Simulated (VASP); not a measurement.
# InAg (Pm-3m) in VASP: single point with PBEsol

Aim: the single point of InAg with PBEsol.

Program: VASP 6.6.1. These are calculated values, not measurements. Logs are shortened: lines on timing, memory, paths and dates and some standing lists are left out, and cuts for length are marked.

**1. The cell of the first run**

It takes space group Pm-3m (No. 221, cubic). The conventional cell has a = 3.465 Å, b = 3.465 Å, c = 3.465 Å, α = 90.00°, β = 90.00°, γ = 90.00°. In (site symmetry m-3m) has 8 Ag at 3.00 Å and 6 In at 3.46 Å within 4.0 Å. Within 4.0 Å of Ag (site symmetry m-3m) lie 8 In at 3.00 Å and 6 Ag at 3.46 Å.

**2. Single point, PBEsol**

INCAR reads:

```
SYSTEM = InAg
PREC     = Accurate       ! precision mode
ENCUT    = 500            ! plane-wave cutoff, eV
EDIFF    = 1E-6           ! SCF threshold, eV
ISMEAR   = 0              ! smearing method
SIGMA    = 0.15           ! smearing width, eV
LREAL    = .FALSE.        ! projectors in reciprocal space
LASPH    = .TRUE.         ! aspherical terms in the spheres
NELM     = 120            ! most SCF steps
ALGO     = Normal         ! electronic algorithm
ISIF     = 2              ! what is computed and relaxed
LWAVE    = .FALSE.        ! write WAVECAR
LCHARG   = .FALSE.        ! write CHGCAR
GGA      = PS             ! functional
NBANDS   = 19             ! bands
GGA_COMPAT= .FALSE.
```

KPOINTS reads:

```
Automatic mesh
0
G
  14 14 14
  0 0 0
```

POSCAR reads:

```
InAg
1.0
    3.4647886600      0.0000000000      0.0000000000
    0.0000000000      3.4647886600      0.0000000000
    0.0000000000      0.0000000000      3.4647886600
In Ag
1 1
Direct
    0.5000000000      0.5000000000      0.5000000000
    0.0000000000      0.0000000000      0.0000000000
```

Potentials or basis: VASP PAW PBE potentials, release 64 (In_d, Ag).

The run is started by

```
> cat potpaw_PBE.64/In_d/POTCAR potpaw_PBE.64/Ag/POTCAR > POTCAR
> mpirun -np 1 vasp_std > vasp.out
```

OUTCAR:

```text
SYSTEM = InAg
   PREC = Accurate
   ENCUT = 500
   EDIFF = 1E-6
   ISMEAR = 0
   LREAL = .FALSE.
   LASPH = .TRUE.
   NELM = 120
   ISIF = 2
   GGA = PS

 ion  position               nearest neighbor table
   1  0.500  0.500  0.500-   2 3.00   2 3.00   2 3.00   2 3.00   2 3.00   2 3.00   2 3.00   2 3.00

   2  0.000  0.000  0.000-   1 3.00   1 3.00   1 3.00   1 3.00   1 3.00   1 3.00   1 3.00   1 3.00

  LATTYP: Found a simple cubic cell.
 ALAT       =     3.4647886600

  Lattice vectors:

 A1 = (   3.4647886600,   0.0000000000,   0.0000000000)
 A2 = (   0.0000000000,   3.4647886600,   0.0000000000)
 A3 = (   0.0000000000,   0.0000000000,   3.4647886600)

Analysis of symmetry for initial positions (statically):
=====================================================================
 Subroutine PRICEL returns:
 Original cell was already a primitive cell.

 Routine SETGRP: Setting up the symmetry group for a
 simple cubic supercell.

 Subroutine GETGRP returns: Found 48 space group operations
 (whereof 48 operations were pure point group operations)
 out of a pool of 48 trial point group operations.

The static configuration has the point symmetry O_h .

Analysis of symmetry for dynamics (positions and initial velocities):
=====================================================================
 Subroutine PRICEL returns:
 Original cell was already a primitive cell.

 Routine SETGRP: Setting up the symmetry group for a
 simple cubic supercell.

 Subroutine GETGRP returns: Found 48 space group operations
 (whereof 48 operations were pure point group operations)
 out of a pool of 48 trial point group operations.

The dynamic configuration has the point symmetry O_h .

 Subroutine INISYM returns: Found 48 space group operations
 (whereof 48 operations are pure point group operations),
 and found     1 'primitive' translations

----------------------------------------------------------------------------------------

                                     Primitive cell

  volume of cell :      41.5940

  direct lattice vectors                    reciprocal lattice vectors
     3.464788660  0.000000000  0.000000000     0.288617892  0.000000000  0.000000000
     0.000000000  3.464788660  0.000000000     0.000000000  0.288617892  0.000000000
     0.000000000  0.000000000  3.464788660     0.000000000  0.000000000  0.288617892

  length of vectors
     3.464788660  3.464788660  3.464788660     0.288617892  0.288617892  0.288617892

  position of ions in fractional coordinates (direct lattice)
     0.500000000  0.500000000  0.500000000
     0.000000000  0.000000000  0.000000000

  ion indices of the primitive-cell ions
   primitive index   ion index
                 1           1
                 2           2

----------------------------------------------------------------------------------------

 KPOINTS: Automatic mesh

Automatic generation of k-mesh.
 Grid dimensions read from file:
 generate k-points for:   14   14   14

 Generating k-lattice:

  Cartesian coordinates                     Fractional coordinates (reciprocal lattice)
     0.020615564  0.000000000  0.000000000     0.071428571  0.000000000  0.000000000
     0.000000000  0.020615564  0.000000000     0.000000000  0.071428571  0.000000000
     0.000000000  0.000000000  0.020615564     0.000000000  0.000000000  0.071428571

  Length of vectors
     0.020615564  0.020615564  0.020615564

  Shift w.r.t. Gamma in fractional coordinates (k-lattice)
     0.000000000  0.000000000  0.000000000

 Subroutine IBZKPT returns following result:
 ===========================================

 Found    120 irreducible k-points:

 Following reciprocal coordinates:
            Coordinates               Weight
  0.000000  0.000000  0.000000      1.000000
  0.071429  0.000000  0.000000      6.000000
  0.142857  0.000000  0.000000      6.000000
  0.214286  0.000000  0.000000      6.000000
  0.285714  0.000000  0.000000      6.000000
  0.357143  0.000000  0.000000      6.000000
[... 16 lines left out ...]
  0.285714  0.214286  0.000000     24.000000
  0.357143  0.214286  0.000000     24.000000
 [... further k-points ...]
   k-points           NKPTS =    120   k-points in BZ     NKDIM =    120   number of bands    NBANDS=     19
   number of dos      NEDOS =    301   number of ions     NIONS =      2
   total plane-waves  NPLWV =  21952
   dimension x,y,z NGX =    28 NGY =   28 NGZ =   28
   dimension x,y,z NGXF=    56 NGYF=   56 NGZF=   56
   ions per type =               1   1
   NGX,Y,Z   is equivalent  to a cutoff of  13.43, 13.43, 13.43 a.u.
   NGXF,Y,Z  is equivalent  to a cutoff of  26.87, 26.87, 26.87 a.u.
 SYSTEM =  InAg
   PREC   = accura    normal or accurate (medium, high low for compatibility)
   ISTART =      0    job   : 0-new  1-cont  2-samecut
   ICHARG =      2    charge: 1-file 2-atom 10-const
   ISPIN  =      1    spin polarized calculation?
   LNONCOLLINEAR =      F non collinear calculations
   LSORBIT =      F    spin-orbit coupling
   LASPH  =      T    aspherical Exc in radial PAW
   ENCUT  =  500.0 eV  36.75 Ry    6.06 a.u.   6.32  6.32  6.32*2*pi/ulx,y,z
   NELM   =    120;   NELMIN=  2; NELMDL= -5     # of ELM steps
   EDIFF  = 0.1E-05   stopping-criterion for ELM
   LREAL  =      F    real-space projection
   EDIFFG = 0.1E-04   stopping-criterion for IOM
   NSW    =      0    number of steps for IOM
   IBRION =     -1    ionic relax: 0-MD 1-quasi-New 2-CG
   NFREE  =      0    steps in history (QN), initial steepest desc. (CG)
   ISIF   =      2    stress and relaxation
   ISYM   =      2    0-nonsym 1-usesym 2-fastsym
   POTIM  = 0.5000    time-step for ionic-motion
   TEBEG  =    0.0;   TEEND  =   0.0 temperature during run
   PSTRESS=    0.0 pullay stress
   NELECT =      24.0000    total number of electrons
   NUPDOWN=      -1.0000    fix difference up-down
   EMIN   =  10.00;   EMAX   =-10.00  energy-range for DOS
   EFERMI =   0.00;   METHOD = LEGACY
   ISMEAR =     0;   SIGMA  =   0.15  broadening in eV -4-tet -1-fermi 0-gaus
   EFERMI_NEDOS =   21; number of points for ismear=-14 and -15
   IALGO  =     38    algorithm
   IMIX   =      4    mixing-type and parameters
     AMIX     =   0.40;   BMIX     =  1.00
     AMIX_MAG =   1.60;   BMIX_MAG =  1.00
  volume/ion in A,a.u.               =      20.80       140.34
  Fermi-wavevector in a.u.,A,eV,Ry     =   1.362914  2.575534 25.273297  1.857535
  Thomas-Fermi vector in A             =   2.489362
   LORBIT       =      0    0 simple, 1 ext, 2 COOP (PROOUT), +10 PAW based schemes
   GGA     = PS    functional components
   LHFCALC =     F    Hartree Fock is set to
   AEXX    =    0.0000 exact exchange contribution
   IVDW    =     0    specifies the selected vdW correction
   LEPSILON=     F    determine dielectric tensor
   LRPA    =     F    only Hartree local field effects (RPA)
 non-spin polarized calculation
 Gauss-broadening in eV      SIGMA  =   0.15
  energy-cutoff  :      500.00
  volume of cell :       41.59
 maximum number of plane-waves:      1078
 NGX is ok and might be reduce to    28
   NGX = 13   NGY = 13   NGZ = 13

 number of electron      24.0000007 magnetization

 Free energy of the ion-electron system (eV)
  ---------------------------------------------------
  ext. energy  EPLUGINS =         0.00000000
  ---------------------------------------------------
  free energy    TOTEN  =        -6.21593100 eV

  energy without entropy =       -6.20655298  energy(sigma->0) =       -6.21124199

 E-fermi :   8.4354     XC(G=0): -11.4320

 val. band max:        8.4304394400   @ k =   0.3571   0.3571   0.2857
 cond. band min:       8.4457687358   @ k =   0.2857   0.2857   0.0714
 fundamental gap:      0.0153292959
 Fermi energy:         8.4353832162

 k-point     1 :       0.0000    0.0000    0.0000
  band No.  band energies     occupation
      1      -6.3473      2.00000
      2      -6.3473      2.00000
      3      -6.0957      2.00000
      4      -6.0957      2.00000
      5      -6.0957      2.00000
      6      -1.1073      2.00000
[... 11 lines left out ...]
     18      23.3637      0.00000
     19      23.3637      0.00000

 k-point     2 :       0.0714    0.0000    0.0000
  band No.  band energies     occupation
      1      -6.3458      2.00000
      2      -6.3361      2.00000
      3      -6.0993      2.00000
      4      -6.0993      2.00000
      5      -6.0948      2.00000
      6      -1.0372      2.00000
[... 11 lines left out ...]
     18      23.0315      0.00000
     19      23.2891      0.00000

 k-point     3 :       0.1429    0.0000    0.0000
  band No.  band energies     occupation
      1      -6.3414      2.00000
      2      -6.3045      2.00000
      3      -6.1093      2.00000
      4      -6.1093      2.00000
      5      -6.0921      2.00000
      6      -0.8276      2.00000
[... 11 lines left out ...]
     18      22.2850      0.00000
     19      22.6767      0.00000

 k-point     4 :       0.2143    0.0000    0.0000
  band No.  band energies     occupation
      1      -6.3350      2.00000
      2      -6.2590      2.00000
      3      -6.1237      2.00000
      4      -6.1237      2.00000
      5      -6.0883      2.00000
      6      -0.4806      2.00000
[... 11 lines left out ...]
     18      21.4836      0.00000
     19      21.4864      0.00000

 k-point     5 :       0.2857    0.0000    0.0000
  band No.  band energies     occupation
      1      -6.3279      2.00000
      2      -6.2086      2.00000
      3      -6.1396      2.00000
      4      -6.1396      2.00000
      5      -6.0840      2.00000
      6      -0.0016      2.00000
[... 11 lines left out ...]
     18      20.1642      0.00000
     19      20.3381      0.00000
[... 334 lines left out ...]
      2      -6.1972      2.00000
      3      -6.1698      2.00000
      4      -6.1009      2.00000
      5      -6.0966      2.00000
      6       1.8150      2.00000
[... 11 lines left out ...]
     18      18.5800      0.00000
     19      20.0829      0.00000

 k-point    22 :       0.2143    0.2143    0.0000
  band No.  band energies     occupation
      1      -6.2903      2.00000
      2      -6.2042      2.00000
      3      -6.1651      2.00000
      4      -6.1285      2.00000
      5      -6.1141      2.00000
      6       0.1091      2.00000
[... 11 lines left out ...]
     18      20.7112      0.00000
     19      20.9971      0.00000

 k-point    23 :       0.2857    0.2143    0.0000
  band No.  band energies     occupation
      1      -6.2786      2.00000
      2      -6.1883      2.00000
      3      -6.1590      2.00000
      4      -6.1424      2.00000
      5      -6.1177      2.00000
      6       0.5425      2.00000
[... 11 lines left out ...]
     18      20.2521      0.00000
     19      20.9919      0.00000

 k-point    24 :       0.3571    0.2143    0.0000
  band No.  band energies     occupation
      1      -6.2709      2.00000
      2      -6.2090      2.00000
      3      -6.1577      2.00000
      4      -6.1180      2.00000
      5      -6.1155      2.00000
      6       1.0494      2.00000
[... 11 lines left out ...]
     18      19.4810      0.00000
     19      21.3192      0.00000

 [... further k-points ...]
[... 5 lines left out ...]
  --------------------------------------------------------------------------------------
  -------------------------------------------------------------------------------------
  Total       -0.6186899     -0.6186899     -0.6186899     -0.0000000     -0.0000000      0.0000000
  in kB      -23.8316088    -23.8316088    -23.8316088     -0.0000000     -0.0000000      0.0000000
  external PRESSURE =     -23.8316088 kB  Pullay stress =       0.0000000 kB

 VOLUME and BASIS-vectors are now :
 -----------------------------------------------------------------------------
  energy-cutoff  :      500.00
  volume of cell :       41.59
      direct lattice vectors                 reciprocal lattice vectors
     3.464788660  0.000000000  0.000000000     0.288617892  0.000000000  0.000000000
     0.000000000  3.464788660  0.000000000     0.000000000  0.288617892  0.000000000
     0.000000000  0.000000000  3.464788660     0.000000000  0.000000000  0.288617892

 POSITION                                       TOTAL-FORCE (eV/Angst)
 -----------------------------------------------------------------------------------
      1.73239      1.73239      1.73239         0.000000      0.000000      0.000000
      0.00000      0.00000      0.00000         0.000000      0.000000      0.000000
 -----------------------------------------------------------------------------------
    total drift:                                0.000000      0.000000      0.000000

  FREE ENERGIE OF THE ION-ELECTRON SYSTEM (eV)
  ---------------------------------------------------
  free  energy   TOTEN  =        -6.2159310046 eV

  energy  without entropy=       -6.2065529817  energy(sigma->0) =       -6.21124199
```

Run time: 2 min. Hardware: 1 thread of Intel Xeon 8481C, shared host; peak memory 0.22 GiB.

Results:

```
Free energy            : -6.2159 eV
Pressure               : -2.4 GPa
Band gap on the k mesh : zero (bands 12 and 13 overlap by 4.35 eV)
```

Caveat: the PAW data sets were made with another functional, which shifts forces and pressure a little; spin-orbit coupling is left out, which moves the levels of the heavy elements.
